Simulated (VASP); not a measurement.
# Co3W (P4mm) in VASP: single point with PBEsol

Aim: the single point of Co3W with PBEsol.

Program: VASP 6.6.1. These are calculated values, not measurements. Logs are shortened: lines on timing, memory, paths and dates and some standing lists are left out, and cuts for length are marked.

## (1) The cell of the first run

Symmetry: P4mm, No. 99, tetragonal system. The conventional cell has a = 3.551 Å, b = 3.551 Å, c = 3.551 Å, α = 90.00°, β = 90.00°, γ = 90.00°. Co (site symmetry 2mm) has 4 W at 2.36 to 2.67 Å and 8 Co at 2.51 Å within 3.1 Å. Co (site symmetry 4mm) has 8 Co at 2.51 Å and 4 W at 2.52 Å within 3.3 Å. W (site symmetry 4mm) has 12 Co at 2.36 to 2.67 Å within 3.1 Å.

## (2) Single point, PBEsol, collinear spin, ferromagnetic start (all W atoms moved +0.225 Å, as atom 4 along Cartesian [1 0 0])

The input, INCAR:

```
ALGO = Normal ; EDIFF = 1E-6
ENCUT = 520 ; GGA = PS
ISIF = 2 ; ISMEAR = 0
ISPIN = 2 ; LASPH = True
LCHARG = True ; LELF = True
LMAXMIX = 4 ; LORBIT = 11
LREAL = False ; LVHAR = True
LWAVE = False ; MAGMOM = -0.25 -0.25 -0.25 0
NBANDS = 32 ; NELM = 150
PREC = Accurate ; SIGMA = 0.15
```

The input, KPOINTS:

```
k-points
0
Gamma
  14 14 14
```

The input, POSCAR:

```
Co3W
1.0
    3.5505645536      0.0000000000      0.0000000000
    0.0000000000      3.5505645536      0.0000000000
    0.0000000000      0.0000000000      3.5505645536
Co W
3 1
Direct
    0.5000000000      0.5000000000      0.0000000000
    0.5000000000      0.0000000000      0.5000000000
    0.0000000000      0.5000000000      0.5000000000
    0.0633702040      0.0000000000      0.0000000000
```

Potentials or basis: VASP PAW PBE potentials, release 64 (Co, W_sv).

Started as:

```
$ cat potpaw_PBE.64/Co/POTCAR potpaw_PBE.64/W_sv/POTCAR > POTCAR
$ mpirun -np 1 vasp_std > vasp.out
```

OUTCAR:

```text
EDIFF = 1E-6
   ENCUT = 520
   GGA = PS
   ISIF = 2
   ISMEAR = 0
   ISPIN = 2
   LASPH = True
   LORBIT = 11
   LREAL = False
   NELM = 150
   PREC = Accurate

 ion  position               nearest neighbor table
   1  0.500  0.500  0.000-   4 2.36   4 2.36   2 2.51   2 2.51   3 2.51   2 2.51   3 2.51   2 2.51
                             3 2.51   3 2.51   4 2.67   4 2.67
   2  0.500  0.000  0.500-   4 2.36   4 2.36   1 2.51   1 2.51   3 2.51   1 2.51   3 2.51   1 2.51
                             3 2.51   3 2.51   4 2.67   4 2.67
   3  0.000  0.500  0.500-   1 2.51   2 2.51   1 2.51   2 2.51   1 2.51   2 2.51   1 2.51   2 2.51
                             4 2.52   4 2.52   4 2.52   4 2.52
   4  0.063  0.000  0.000-   1 2.36   2 2.36   2 2.36   1 2.36   3 2.52   3 2.52   3 2.52   3 2.52
                             1 2.67   2 2.67   2 2.67   1 2.67

  LATTYP: Found a simple cubic cell.
 ALAT       =     3.5505645536

  Lattice vectors:

 A1 = (   3.5505645536,   0.0000000000,   0.0000000000)
 A2 = (   0.0000000000,   3.5505645536,   0.0000000000)
 A3 = (   0.0000000000,   0.0000000000,   3.5505645536)

Analysis of symmetry for initial positions (statically):
=====================================================================
 Subroutine PRICEL returns:
 Original cell was already a primitive cell.

 Routine SETGRP: Setting up the symmetry group for a
 simple cubic supercell.

 Subroutine GETGRP returns: Found  8 space group operations
 (whereof  8 operations were pure point group operations)
 out of a pool of 48 trial point group operations.

The static configuration has the point symmetry C_4v.

Analysis of symmetry for dynamics (positions and initial velocities):
=====================================================================
 Subroutine PRICEL returns:
 Original cell was already a primitive cell.

 Routine SETGRP: Setting up the symmetry group for a
 simple cubic supercell.

 Subroutine GETGRP returns: Found  8 space group operations
 (whereof  8 operations were pure point group operations)
 out of a pool of 48 trial point group operations.

The dynamic configuration has the point symmetry C_4v.

Analysis of structural, dynamic, and magnetic symmetry:
=====================================================================
 Subroutine PRICEL returns:
 Original cell was already a primitive cell.

 Routine SETGRP: Setting up the symmetry group for a
 simple cubic supercell.

 Subroutine GETGRP returns: Found  8 space group operations
 (whereof  8 operations were pure point group operations)
 out of a pool of 48 trial point group operations.

The overall configuration has the point symmetry C_4v.

 Subroutine INISYM returns: Found  8 space group operations
 (whereof  8 operations are pure point group operations),
 and found     1 'primitive' translations

----------------------------------------------------------------------------------------

                                     Primitive cell

  volume of cell :      44.7602

  direct lattice vectors                    reciprocal lattice vectors
     3.550564554  0.000000000  0.000000000     0.281645351  0.000000000  0.000000000
     0.000000000  3.550564554  0.000000000     0.000000000  0.281645351  0.000000000
     0.000000000  0.000000000  3.550564554     0.000000000  0.000000000  0.281645351

  length of vectors
     3.550564554  3.550564554  3.550564554     0.281645351  0.281645351  0.281645351

  position of ions in fractional coordinates (direct lattice)
     0.500000000  0.500000000  0.000000000
     0.500000000  0.000000000  0.500000000
     0.000000000  0.500000000  0.500000000
     0.063370204  0.000000000  0.000000000

  ion indices of the primitive-cell ions
   primitive index   ion index
                 1           1
                 2           2
                 3           3
                 4           4

----------------------------------------------------------------------------------------

 KPOINTS: k-points

Automatic generation of k-mesh.
 Grid dimensions read from file:
 generate k-points for:   14   14   14

 Generating k-lattice:

  Cartesian coordinates                     Fractional coordinates (reciprocal lattice)
     0.020117525  0.000000000  0.000000000     0.071428571  0.000000000  0.000000000
     0.000000000  0.020117525  0.000000000     0.000000000  0.071428571  0.000000000
     0.000000000  0.000000000  0.020117525     0.000000000  0.000000000  0.071428571

  Length of vectors
     0.020117525  0.020117525  0.020117525

  Shift w.r.t. Gamma in fractional coordinates (k-lattice)
     0.000000000  0.000000000  0.000000000

 Subroutine IBZKPT returns following result:
 ===========================================

 Found    288 irreducible k-points:

 Following reciprocal coordinates:
            Coordinates               Weight
  0.000000  0.000000  0.000000      1.000000
  0.071429  0.000000  0.000000      2.000000
  0.000000  0.071429  0.000000      4.000000
  0.142857  0.000000  0.000000      2.000000
  0.000000  0.142857  0.000000      4.000000
  0.214286  0.000000  0.000000      2.000000
[... 16 lines left out ...]
  0.071429  0.000000  0.214286      8.000000
  0.285714  0.071429  0.000000      8.000000
 [... further k-points ...]
   k-points           NKPTS =    288   k-points in BZ     NKDIM =    288   number of bands    NBANDS=     32
   number of dos      NEDOS =    301   number of ions     NIONS =      4
   total plane-waves  NPLWV =  21952
   dimension x,y,z NGX =    28 NGY =   28 NGZ =   28
   dimension x,y,z NGXF=    56 NGYF=   56 NGZF=   56
   ions per type =               3   1
   NGX,Y,Z   is equivalent  to a cutoff of  13.11, 13.11, 13.11 a.u.
   NGXF,Y,Z  is equivalent  to a cutoff of  26.22, 26.22, 26.22 a.u.
 SYSTEM =  unknown system
   PREC   = accura    normal or accurate (medium, high low for compatibility)
   ISTART =      0    job   : 0-new  1-cont  2-samecut
   ICHARG =      2    charge: 1-file 2-atom 10-const
   ISPIN  =      2    spin polarized calculation?
   LNONCOLLINEAR =      F non collinear calculations
   LSORBIT =      F    spin-orbit coupling
   LASPH  =      T    aspherical Exc in radial PAW
   ENCUT  =  520.0 eV  38.22 Ry    6.18 a.u.   6.60  6.60  6.60*2*pi/ulx,y,z
   NELM   =    150;   NELMIN=  2; NELMDL= -5     # of ELM steps
   EDIFF  = 0.1E-05   stopping-criterion for ELM
   LREAL  =      F    real-space projection
   EDIFFG = 0.1E-04   stopping-criterion for IOM
   NSW    =      0    number of steps for IOM
   IBRION =     -1    ionic relax: 0-MD 1-quasi-New 2-CG
   NFREE  =      0    steps in history (QN), initial steepest desc. (CG)
   ISIF   =      2    stress and relaxation
   ISYM   =      2    0-nonsym 1-usesym 2-fastsym
   POTIM  = 0.5000    time-step for ionic-motion
   TEBEG  =    0.0;   TEEND  =   0.0 temperature during run
   PSTRESS=    0.0 pullay stress
   NELECT =      41.0000    total number of electrons
   NUPDOWN=      -1.0000    fix difference up-down
   EMIN   =  10.00;   EMAX   =-10.00  energy-range for DOS
   EFERMI =   0.00;   METHOD = LEGACY
   ISMEAR =     0;   SIGMA  =   0.15  broadening in eV -4-tet -1-fermi 0-gaus
   EFERMI_NEDOS =   21; number of points for ismear=-14 and -15
   IALGO  =     38    algorithm
   IMIX   =      4    mixing-type and parameters
     AMIX     =   0.40;   BMIX     =  1.00
     AMIX_MAG =   1.60;   BMIX_MAG =  1.00
  volume/ion in A,a.u.               =      11.19        75.51
  Fermi-wavevector in a.u.,A,eV,Ry     =   1.589908  3.004491 34.392915  2.527808
  Thomas-Fermi vector in A             =   2.688685
   LORBIT       =     11    0 simple, 1 ext, 2 COOP (PROOUT), +10 PAW based schemes
   GGA     = PS    functional components
   LHFCALC =     F    Hartree Fock is set to
   AEXX    =    0.0000 exact exchange contribution
   IVDW    =     0    specifies the selected vdW correction
   LEPSILON=     F    determine dielectric tensor
   LRPA    =     F    only Hartree local field effects (RPA)
 spin polarized calculation
 Gauss-broadening in eV      SIGMA  =   0.15
  energy-cutoff  :      520.00
  volume of cell :       44.76
 maximum number of plane-waves:      1228
 NGX is ok and might be reduce to    28
   NGX = 13   NGY = 13   NGZ = 13

 number of electron      41.0000009 magnetization      -0.0106423

 number of electron      41.0000009 magnetization       0.0002054

 Free energy of the ion-electron system (eV)
  ---------------------------------------------------
  ext. energy  EPLUGINS =         0.00000000
  ---------------------------------------------------
  free energy    TOTEN  =       -37.16154041 eV

  energy without entropy =      -37.11671324  energy(sigma->0) =      -37.13912682

 E-fermi :  11.6104     XC(G=0): -14.0931

 val. band max:       11.6096134706   @ k =   0.0000   0.4286   0.1429
 cond. band min:      11.6133349192   @ k =   0.3571   0.2857   0.4286
 fundamental gap:      0.0037214486
 Fermi energy:        11.6103702867

 spin component 1

 k-point     1 :       0.0000    0.0000    0.0000
  band No.  band energies     occupation
      1     -62.7337      1.00000
      2     -26.9734      1.00000
      3     -26.9546      1.00000
      4     -26.9546      1.00000
      5       2.0131      1.00000
      6       5.5026      1.00000
[... 24 lines left out ...]
     31      24.3427      0.00000
     32      24.3427      0.00000

 k-point     2 :       0.0714    0.0000    0.0000
  band No.  band energies     occupation
      1     -62.7336      1.00000
      2     -26.9774      1.00000
      3     -26.9548      1.00000
      4     -26.9548      1.00000
      5       2.0908      1.00000
      6       5.5541      1.00000
[... 24 lines left out ...]
     31      24.4497      0.00000
     32      24.4497      0.00000
[... 733 lines left out ...]
     31      24.5489      0.00000
     32      24.6447      0.00000

 k-point    24 :       0.2857    0.0714    0.0000
  band No.  band energies     occupation
      1     -62.7321      1.00000
      2     -27.0226      1.00000
      3     -26.9600      1.00000
      4     -26.9568      1.00000
      5       3.2423      1.00000
      6       6.1093      1.00000
[... 24 lines left out ...]
     31      24.1949      0.00000
     32      24.5314      0.00000

 [... further k-points ...]

 spin component 2

 k-point     1 :       0.0000    0.0000    0.0000
  band No.  band energies     occupation
      1     -62.7338      1.00000
      2     -26.9734      1.00000
      3     -26.9547      1.00000
      4     -26.9547      1.00000
      5       2.0131      1.00000
      6       5.5026      1.00000
[... 24 lines left out ...]
     31      24.3427      0.00000
     32      24.3427      0.00000

 k-point     2 :       0.0714    0.0000    0.0000
  band No.  band energies     occupation
      1     -62.7337      1.00000
      2     -26.9775      1.00000
      3     -26.9549      1.00000
      4     -26.9549      1.00000
      5       2.0908      1.00000
      6       5.5542      1.00000
[... 24 lines left out ...]
     31      24.4497      0.00000
     32      24.4497      0.00000
[... 733 lines left out ...]
     31      24.5489      0.00000
     32      24.6447      0.00000

 k-point    24 :       0.2857    0.0714    0.0000
  band No.  band energies     occupation
      1     -62.7322      1.00000
      2     -27.0227      1.00000
      3     -26.9601      1.00000
      4     -26.9568      1.00000
      5       3.2423      1.00000
      6       6.1093      1.00000
[... 24 lines left out ...]
     31      24.1949      0.00000
     32      24.5314      0.00000

 [... further k-points ...]

------------------------ aborting loop because EDIFF is reached ----------------------------------------

  FORCE on cell =-STRESS in cart. coord.  units (eV):
  Direction    XX          YY          ZZ          XY          YZ          ZX
  --------------------------------------------------------------------------------------
  -------------------------------------------------------------------------------------
  Total        1.3383904      1.0829601      1.0829601      0.0000000     -0.0000000     -0.0000000
  in kB       47.9072406     38.7641978     38.7641978      0.0000000     -0.0000000     -0.0000000
  external PRESSURE =      41.8118787 kB  Pullay stress =       0.0000000 kB

 VOLUME and BASIS-vectors are now :
 -----------------------------------------------------------------------------
  energy-cutoff  :      520.00
  volume of cell :       44.76
      direct lattice vectors                 reciprocal lattice vectors
     3.550564554  0.000000000  0.000000000     0.281645351  0.000000000  0.000000000
     0.000000000  3.550564554  0.000000000     0.000000000  0.281645351  0.000000000
     0.000000000  0.000000000  3.550564554     0.000000000  0.000000000  0.281645351

 POSITION                                       TOTAL-FORCE (eV/Angst)
 -----------------------------------------------------------------------------------
      1.77528      1.77528      0.00000         1.084525      0.000000     -0.000000
      1.77528      0.00000      1.77528         1.084525     -0.000000     -0.000000
      0.00000      1.77528      1.77528         0.241216     -0.000000     -0.000000
      0.22500      0.00000      0.00000        -2.410267     -0.000000      0.000000
 -----------------------------------------------------------------------------------
    total drift:                                0.000050      0.000000     -0.000001

  FREE ENERGIE OF THE ION-ELECTRON SYSTEM (eV)
  ---------------------------------------------------
  free  energy   TOTEN  =       -37.1615404108 eV

  energy  without entropy=      -37.1167132356  energy(sigma->0) =      -37.13912682

 total charge

# of ion       s       p       d       tot
------------------------------------------
    1        0.531   0.626   7.414   8.571
    2        0.531   0.626   7.414   8.571
    3        0.518   0.605   7.394   8.517
    4        2.467   6.349   3.363  12.180
--------------------------------------------------
tot          4.048   8.207  25.585  37.840

 magnetization (x)

# of ion       s       p       d       tot
------------------------------------------
    1       -0.000  -0.000   0.000   0.000
    2       -0.000  -0.000   0.000   0.000
    3       -0.000  -0.000   0.000   0.000
    4       -0.000  -0.000  -0.000  -0.000
--------------------------------------------------
tot         -0.000  -0.000   0.000   0.000
```

It took 27 min on 1 thread of Oxide Virtual Turin-like, shared host; peak memory 0.61 GiB.

What came out:

```yaml
Free_energy: -37.1615 eV
Pressure: 4.2 GPa
Largest_force: 2.410 eV/Å
Net_moment: 0.00 μB per cell
Valence_electrons_inside_the_program's_atomic_spheres: Co 8.57, 8.52 (each value once); W 12.18
```

Forces on the atoms (eV/Å):
```
Co   1.085  0.000  0.000
Co   1.085  0.000  0.000
Co   0.241  0.000  0.000
W   -2.410  0.000  0.000
```

Caveat: the cell differs from its parent crystal (all W atoms moved +0.225 Å, as atom 4 along Cartesian [1 0 0]); the cell stands under pressure; the PAW data sets were made with another functional, which shifts forces and pressure a little; spin-orbit coupling is left out, which moves the levels of the heavy elements.
